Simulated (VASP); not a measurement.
# CsO (Immm) in VASP: notebook

The runs below take CsO through single point, with r2SCAN.

Program: VASP 6.6.1. These are calculated values, not measurements. Logs are shortened: lines on timing, memory, paths and dates and some standing lists are left out, and cuts for length are marked.

**1. The cell of the first run**

It takes space group Immm (No. 71, orthorhombic). Conventional cell: a = 4.376 Å, b = 6.538 Å, c = 7.646 Å, α = 90.00°, β = 90.00°, γ = 90.00°. Within 4.0 Å of Cs (site symmetry mm2) lie 6 O at 2.97 to 3.20 Å and 6 Cs at 3.71 to 3.94 Å. Within 2.0 Å of O (site symmetry m2m) lie 1 O at 1.50 Å.

**2. Single point, r2SCAN**

File POSCAR:

```
CsO
1.0
   -2.1881687000      3.2688487000      3.8232259200
    2.1881687000     -3.2688487000      3.8232259200
    2.1881687000      3.2688487000     -3.8232259200
Cs O
2 2
Direct
    0.7427278242      0.7427278242      0.0000000000
    0.2572721758      0.2572721758      0.0000000000
    0.6145614554      0.0000000000      0.6145614554
    0.3854385446      0.0000000000      0.3854385446
```

File INCAR.step1:

```
PREC = Accurate ; ENCUT = 520
ISMEAR = -1 ; SIGMA = 0.02
LREAL = False ; LASPH = True
NELM = 60 ; NBANDS = 23
GGA = PE ; ALGO = Normal
EDIFF = 1E-4 ; LWAVE = True
LCHARG = False
```

File INCAR.step2:

```
PREC = Accurate ; ENCUT = 520
EDIFF = 1E-7 ; ISMEAR = -1
SIGMA = 0.02 ; LREAL = False
LASPH = True ; NELM = 60
ALGO = Normal ; ISIF = 2
LWAVE = False ; LCHARG = True
METAGGA = R2SCAN ; LMIXTAU = True
LELF = True ; LVHAR = True
NBANDS = 23 ; ISTART = 1
```

File KPOINTS:

```
regular mesh
0
Gamma
  8 8 8
```

Potentials or basis: VASP PAW PBE potentials, release 64 (Cs_sv, O).

Run with:

```console
> cat potpaw_PBE.64/Cs_sv/POTCAR potpaw_PBE.64/O/POTCAR > POTCAR
> cp INCAR.step1 INCAR
> mpirun -np 1 vasp_std > vasp.out
> cp INCAR.step2 INCAR
> mpirun -np 1 vasp_std > vasp.out
```

OUTCAR:

```text
PREC = Accurate
   ENCUT = 520
   EDIFF = 1E-7
   ISMEAR = -1
   LREAL = False
   LASPH = True
   NELM = 60
   ISIF = 2
   METAGGA = R2SCAN
   ISTART = 1

 ion  position               nearest neighbor table
   1  0.743  0.743  0.000-
   2  0.257  0.257  0.000-
   3  0.615  0.000  0.615-   4 1.50
   4  0.385  0.000  0.385-   3 1.50

  LATTYP: Found a body centered orthorhombic cell.
 ALAT       =     4.3763374000
 B/A-ratio  =     1.4938741698
 C/A-ratio  =     1.7472263085

  Lattice vectors:

 A1 = (  -2.1881687000,   3.2688487000,   3.8232259200)
 A2 = (   2.1881687000,  -3.2688487000,   3.8232259200)
 A3 = (   2.1881687000,   3.2688487000,  -3.8232259200)

Analysis of symmetry for initial positions (statically):
=====================================================================
 Subroutine PRICEL returns:
 Original cell was already a primitive cell.

 Routine SETGRP: Setting up the symmetry group for a
 body centered orthorhombic supercell.

 Subroutine GETGRP returns: Found  8 space group operations
 (whereof  8 operations were pure point group operations)
 out of a pool of  8 trial point group operations.

The static configuration has the point symmetry D_2h.

Analysis of symmetry for dynamics (positions and initial velocities):
=====================================================================
 Subroutine PRICEL returns:
 Original cell was already a primitive cell.

 Routine SETGRP: Setting up the symmetry group for a
 body centered orthorhombic supercell.

 Subroutine GETGRP returns: Found  8 space group operations
 (whereof  8 operations were pure point group operations)
 out of a pool of  8 trial point group operations.

The dynamic configuration has the point symmetry D_2h.

 Subroutine INISYM returns: Found  8 space group operations
 (whereof  8 operations are pure point group operations),
 and found     1 'primitive' translations

----------------------------------------------------------------------------------------

                                     Primitive cell

  volume of cell :     109.3870

  direct lattice vectors                    reciprocal lattice vectors
    -2.188168700  3.268848700  3.823225920     0.000000000  0.152959053  0.130779611
     2.188168700 -3.268848700  3.823225920     0.228501578  0.000000000  0.130779611
     2.188168700  3.268848700 -3.823225920     0.228501578  0.152959053  0.000000000

  length of vectors
     5.485481795  5.485481795  5.485481795     0.201245568  0.263279847  0.274971713

  position of ions in fractional coordinates (direct lattice)
     0.742727824  0.742727824  0.000000000
     0.257272176  0.257272176  0.000000000
     0.614561455  0.000000000  0.614561455
     0.385438545  0.000000000  0.385438545

  ion indices of the primitive-cell ions
   primitive index   ion index
                 1           1
                 2           2
                 3           3
                 4           4

----------------------------------------------------------------------------------------

 KPOINTS: regular mesh

Automatic generation of k-mesh.
 Grid dimensions read from file:
 generate k-points for:    8    8    8

 Generating k-lattice:

  Cartesian coordinates                     Fractional coordinates (reciprocal lattice)
     0.000000000  0.019119882  0.016347451     0.125000000  0.000000000 -0.000000000
     0.028562697  0.000000000  0.016347451     0.000000000  0.125000000  0.000000000
     0.028562697  0.019119882  0.000000000    -0.000000000  0.000000000  0.125000000

  Length of vectors
     0.025155696  0.032909981  0.034371464

  Shift w.r.t. Gamma in fractional coordinates (k-lattice)
     0.000000000  0.000000000  0.000000000

 Subroutine IBZKPT returns following result:
 ===========================================

 Found     95 irreducible k-points:

 Following reciprocal coordinates:
            Coordinates               Weight
  0.000000  0.000000  0.000000      1.000000
  0.125000  0.000000 -0.000000      4.000000
  0.250000  0.000000 -0.000000      4.000000
  0.375000  0.000000 -0.000000      4.000000
  0.500000  0.000000 -0.000000      2.000000
  0.000000  0.125000  0.000000      4.000000
[... 16 lines left out ...]
  0.125000  0.375000  0.000000      8.000000
  0.250000  0.375000 -0.000000      8.000000
 [... further k-points ...]
   k-points           NKPTS =     95   k-points in BZ     NKDIM =     95   number of bands    NBANDS=     23
   number of dos      NEDOS =    301   number of ions     NIONS =      4
   total plane-waves  NPLWV =  74088
   dimension x,y,z NGX =    42 NGY =   42 NGZ =   42
   dimension x,y,z NGXF=    84 NGYF=   84 NGZF=   84
   ions per type =               2   2
   NGX,Y,Z   is equivalent  to a cutoff of  12.73, 12.73, 12.73 a.u.
   NGXF,Y,Z  is equivalent  to a cutoff of  25.46, 25.46, 25.46 a.u.
 SYSTEM =  unknown system
   PREC   = accura    normal or accurate (medium, high low for compatibility)
   ISTART =      1    job   : 0-new  1-cont  2-samecut
   ICHARG =      0    charge: 1-file 2-atom 10-const
   ISPIN  =      1    spin polarized calculation?
   LNONCOLLINEAR =      F non collinear calculations
   LSORBIT =      F    spin-orbit coupling
   LASPH  =      T    aspherical Exc in radial PAW
   ENCUT  =  520.0 eV  38.22 Ry    6.18 a.u.  10.20 10.20 10.20*2*pi/ulx,y,z
   NELM   =     60;   NELMIN=  2; NELMDL=  0     # of ELM steps
   EDIFF  = 0.1E-06   stopping-criterion for ELM
   LREAL  =      F    real-space projection
   EDIFFG = 0.1E-05   stopping-criterion for IOM
   NSW    =      0    number of steps for IOM
   IBRION =     -1    ionic relax: 0-MD 1-quasi-New 2-CG
   NFREE  =      0    steps in history (QN), initial steepest desc. (CG)
   ISIF   =      2    stress and relaxation
   ISYM   =      2    0-nonsym 1-usesym 2-fastsym
   POTIM  = 0.5000    time-step for ionic-motion
   TEBEG  =    0.0;   TEEND  =   0.0 temperature during run
   PSTRESS=    0.0 pullay stress
   NELECT =      30.0000    total number of electrons
   NUPDOWN=      -1.0000    fix difference up-down
   EMIN   =  10.00;   EMAX   =-10.00  energy-range for DOS
   EFERMI =   0.00;   METHOD = LEGACY
   ISMEAR =    -1;   SIGMA  =   0.02  broadening in eV -4-tet -1-fermi 0-gaus
   EFERMI_NEDOS =   21; number of points for ismear=-14 and -15
   IALGO  =     38    algorithm
   IMIX   =      4    mixing-type and parameters
     AMIX     =   0.40;   BMIX     =  1.00
     AMIX_MAG =   1.60;   BMIX_MAG =  1.00
  volume/ion in A,a.u.               =      27.35       184.54
  Fermi-wavevector in a.u.,A,eV,Ry     =   1.063637  2.009982 15.392590  1.131323
  Thomas-Fermi vector in A             =   2.199128
   LORBIT       =      0    0 simple, 1 ext, 2 COOP (PROOUT), +10 PAW based schemes
   METAGGA = R2SCAN    functional components
   LHFCALC =     F    Hartree Fock is set to
   AEXX    =    0.0000 exact exchange contribution
   IVDW    =     0    specifies the selected vdW correction
   LEPSILON=     F    determine dielectric tensor
   LRPA    =     F    only Hartree local field effects (RPA)
 non-spin polarized calculation
  energy-cutoff  :      520.00
  volume of cell :      109.39
 maximum number of plane-waves:      2959
 NGX is ok and might be reduce to    42
   NGX = 21   NGY = 21   NGZ = 21

 number of electron      29.9999996 magnetization

 Free energy of the ion-electron system (eV)
  ---------------------------------------------------
  ext. energy  EPLUGINS =         0.00000000
  ---------------------------------------------------
  free energy    TOTEN  =       -66.58628618 eV

  energy without entropy =      -66.58628618  energy(sigma->0) =      -66.58628618

 E-fermi :   2.4621     XC(G=0):  -8.7724

 val. band max:        2.0755639818   @ k =   0.0000   0.0000   0.0000
 cond. band min:       4.1175720210   @ k =   0.1250  -0.1250   0.1250
 fundamental gap:      2.0420080392
 Fermi energy:         2.4620642629

 k-point     1 :       0.0000    0.0000    0.0000
  band No.  band energies     occupation
      1     -20.9203      2.00000
      2     -20.2980      2.00000
      3     -19.1078      2.00000
      4     -13.1206      2.00000
      5      -7.6989      2.00000
      6      -7.4861      2.00000
[... 15 lines left out ...]
     22       8.6048      0.00000
     23       8.9710      0.00000

 k-point     2 :       0.1250    0.0000   -0.0000
  band No.  band energies     occupation
      1     -20.8976      2.00000
      2     -20.3160      2.00000
      3     -19.1180      2.00000
      4     -13.1245      2.00000
      5      -7.6484      2.00000
      6      -7.4419      2.00000
[... 15 lines left out ...]
     22       8.6096      0.00000
     23       9.0399      0.00000

 k-point     3 :       0.2500    0.0000   -0.0000
  band No.  band energies     occupation
      1     -20.8348      2.00000
      2     -20.3675      2.00000
      3     -19.1427      2.00000
      4     -13.1333      2.00000
      5      -7.5185      2.00000
      6      -7.3148      2.00000
[... 15 lines left out ...]
     22       8.6213      0.00000
     23       8.9901      0.00000

 k-point     4 :       0.3750    0.0000   -0.0000
  band No.  band energies     occupation
      1     -20.7504      2.00000
      2     -20.4408      2.00000
      3     -19.1675      2.00000
      4     -13.1411      2.00000
      5      -7.3401      2.00000
      6      -7.1410      2.00000
[... 15 lines left out ...]
     22       8.6341      0.00000
     23       8.8917      0.00000

 k-point     5 :       0.5000    0.0000   -0.0000
  band No.  band energies     occupation
      1     -20.6984      2.00000
      2     -20.4881      2.00000
      3     -19.1777      2.00000
      4     -13.1440      2.00000
      5      -7.1558      2.00000
      6      -7.0823      2.00000
[... 434 lines left out ...]
 k-point    22 :       0.0000    0.3750   -0.0000
  band No.  band energies     occupation
      1     -20.6020      2.00000
      2     -20.3865      2.00000
      3     -19.3400      2.00000
      4     -13.1316      2.00000
      5      -7.4454      2.00000
      6      -7.3958      2.00000
[... 15 lines left out ...]
     22       8.6260      0.00000
     23       9.2652      0.00000

 k-point    23 :       0.1250    0.3750    0.0000
  band No.  band energies     occupation
      1     -20.5553      2.00000
      2     -20.4199      2.00000
      3     -19.3588      2.00000
      4     -13.1354      2.00000
      5      -7.5510      2.00000
      6      -7.3610      2.00000
[... 15 lines left out ...]
     22       8.9371      0.00000
     23       9.1453      0.00000

 k-point    24 :       0.2500    0.3750   -0.0000
  band No.  band energies     occupation
      1     -20.5110      2.00000
      2     -20.4508      2.00000
      3     -19.3771      2.00000
      4     -13.1322      2.00000
      5      -7.6837      2.00000
      6      -7.5096      2.00000
[... 15 lines left out ...]
     22       9.2543      0.00000
     23       9.4123      0.00000

 [... further k-points ...]

------------------------ aborting loop because EDIFF is reached ----------------------------------------

  FORCE on cell =-STRESS in cart. coord.  units (eV):
  Direction    XX          YY          ZZ          XY          YZ          ZX
  --------------------------------------------------------------------------------------
  -------------------------------------------------------------------------------------
  Total       -0.4692661     -0.0703517     -0.5313294      0.0000000      0.0000000      0.0000000
  in kB       -6.8732829     -1.0304321     -7.7823161      0.0000000      0.0000000      0.0000000
  external PRESSURE =      -5.2286771 kB  Pullay stress =       0.0000000 kB

 VOLUME and BASIS-vectors are now :
 -----------------------------------------------------------------------------
  energy-cutoff  :      520.00
  volume of cell :      109.39
      direct lattice vectors                 reciprocal lattice vectors
    -2.188168700  3.268848700  3.823225920     0.000000000  0.152959053  0.130779611
     2.188168700 -3.268848700  3.823225920     0.228501578  0.000000000  0.130779611
     2.188168700  3.268848700 -3.823225920     0.228501578  0.152959053  0.000000000

 POSITION                                       TOTAL-FORCE (eV/Angst)
 -----------------------------------------------------------------------------------
      0.00000      0.00000      5.67923         0.000000     -0.000000      0.036408
      0.00000      0.00000      1.96722         0.000000      0.000000     -0.036408
      0.00000      4.01782      0.00000        -0.000000      0.312242     -0.000000
      0.00000      2.51988      0.00000         0.000000     -0.312242     -0.000000
 -----------------------------------------------------------------------------------
    total drift:                                0.000000      0.000000     -0.000000

  FREE ENERGIE OF THE ION-ELECTRON SYSTEM (eV)
  ---------------------------------------------------
  free  energy   TOTEN  =       -66.5862861849 eV

  energy  without entropy=      -66.5862861849  energy(sigma->0) =      -66.58628618
```

It took 10 min on 1 thread of Intel Xeon 6975P-C (Granite Rapids), shared host; peak memory 0.4 GiB.

What came out:

| Property | Result |
| --- | --- |
| Free energy | -66.5863 eV |
| Pressure | -0.5 GPa |
| Largest force | 0.312 eV/Å |
| Band gap on the k mesh | 2.04 eV (least direct gap 2.16 eV) |

Forces on the atoms (eV/Å):
```
Cs   0.000  0.000  0.036
Cs   0.000  0.000 -0.036
O    0.000  0.312  0.000
O    0.000 -0.312  0.000
```

Caveat: the PAW data sets were made with another functional, which shifts forces and pressure a little; spin-orbit coupling is left out, which moves the levels of the heavy elements. A k mesh can miss the band edges.

(Continued in part 2 of 2.)
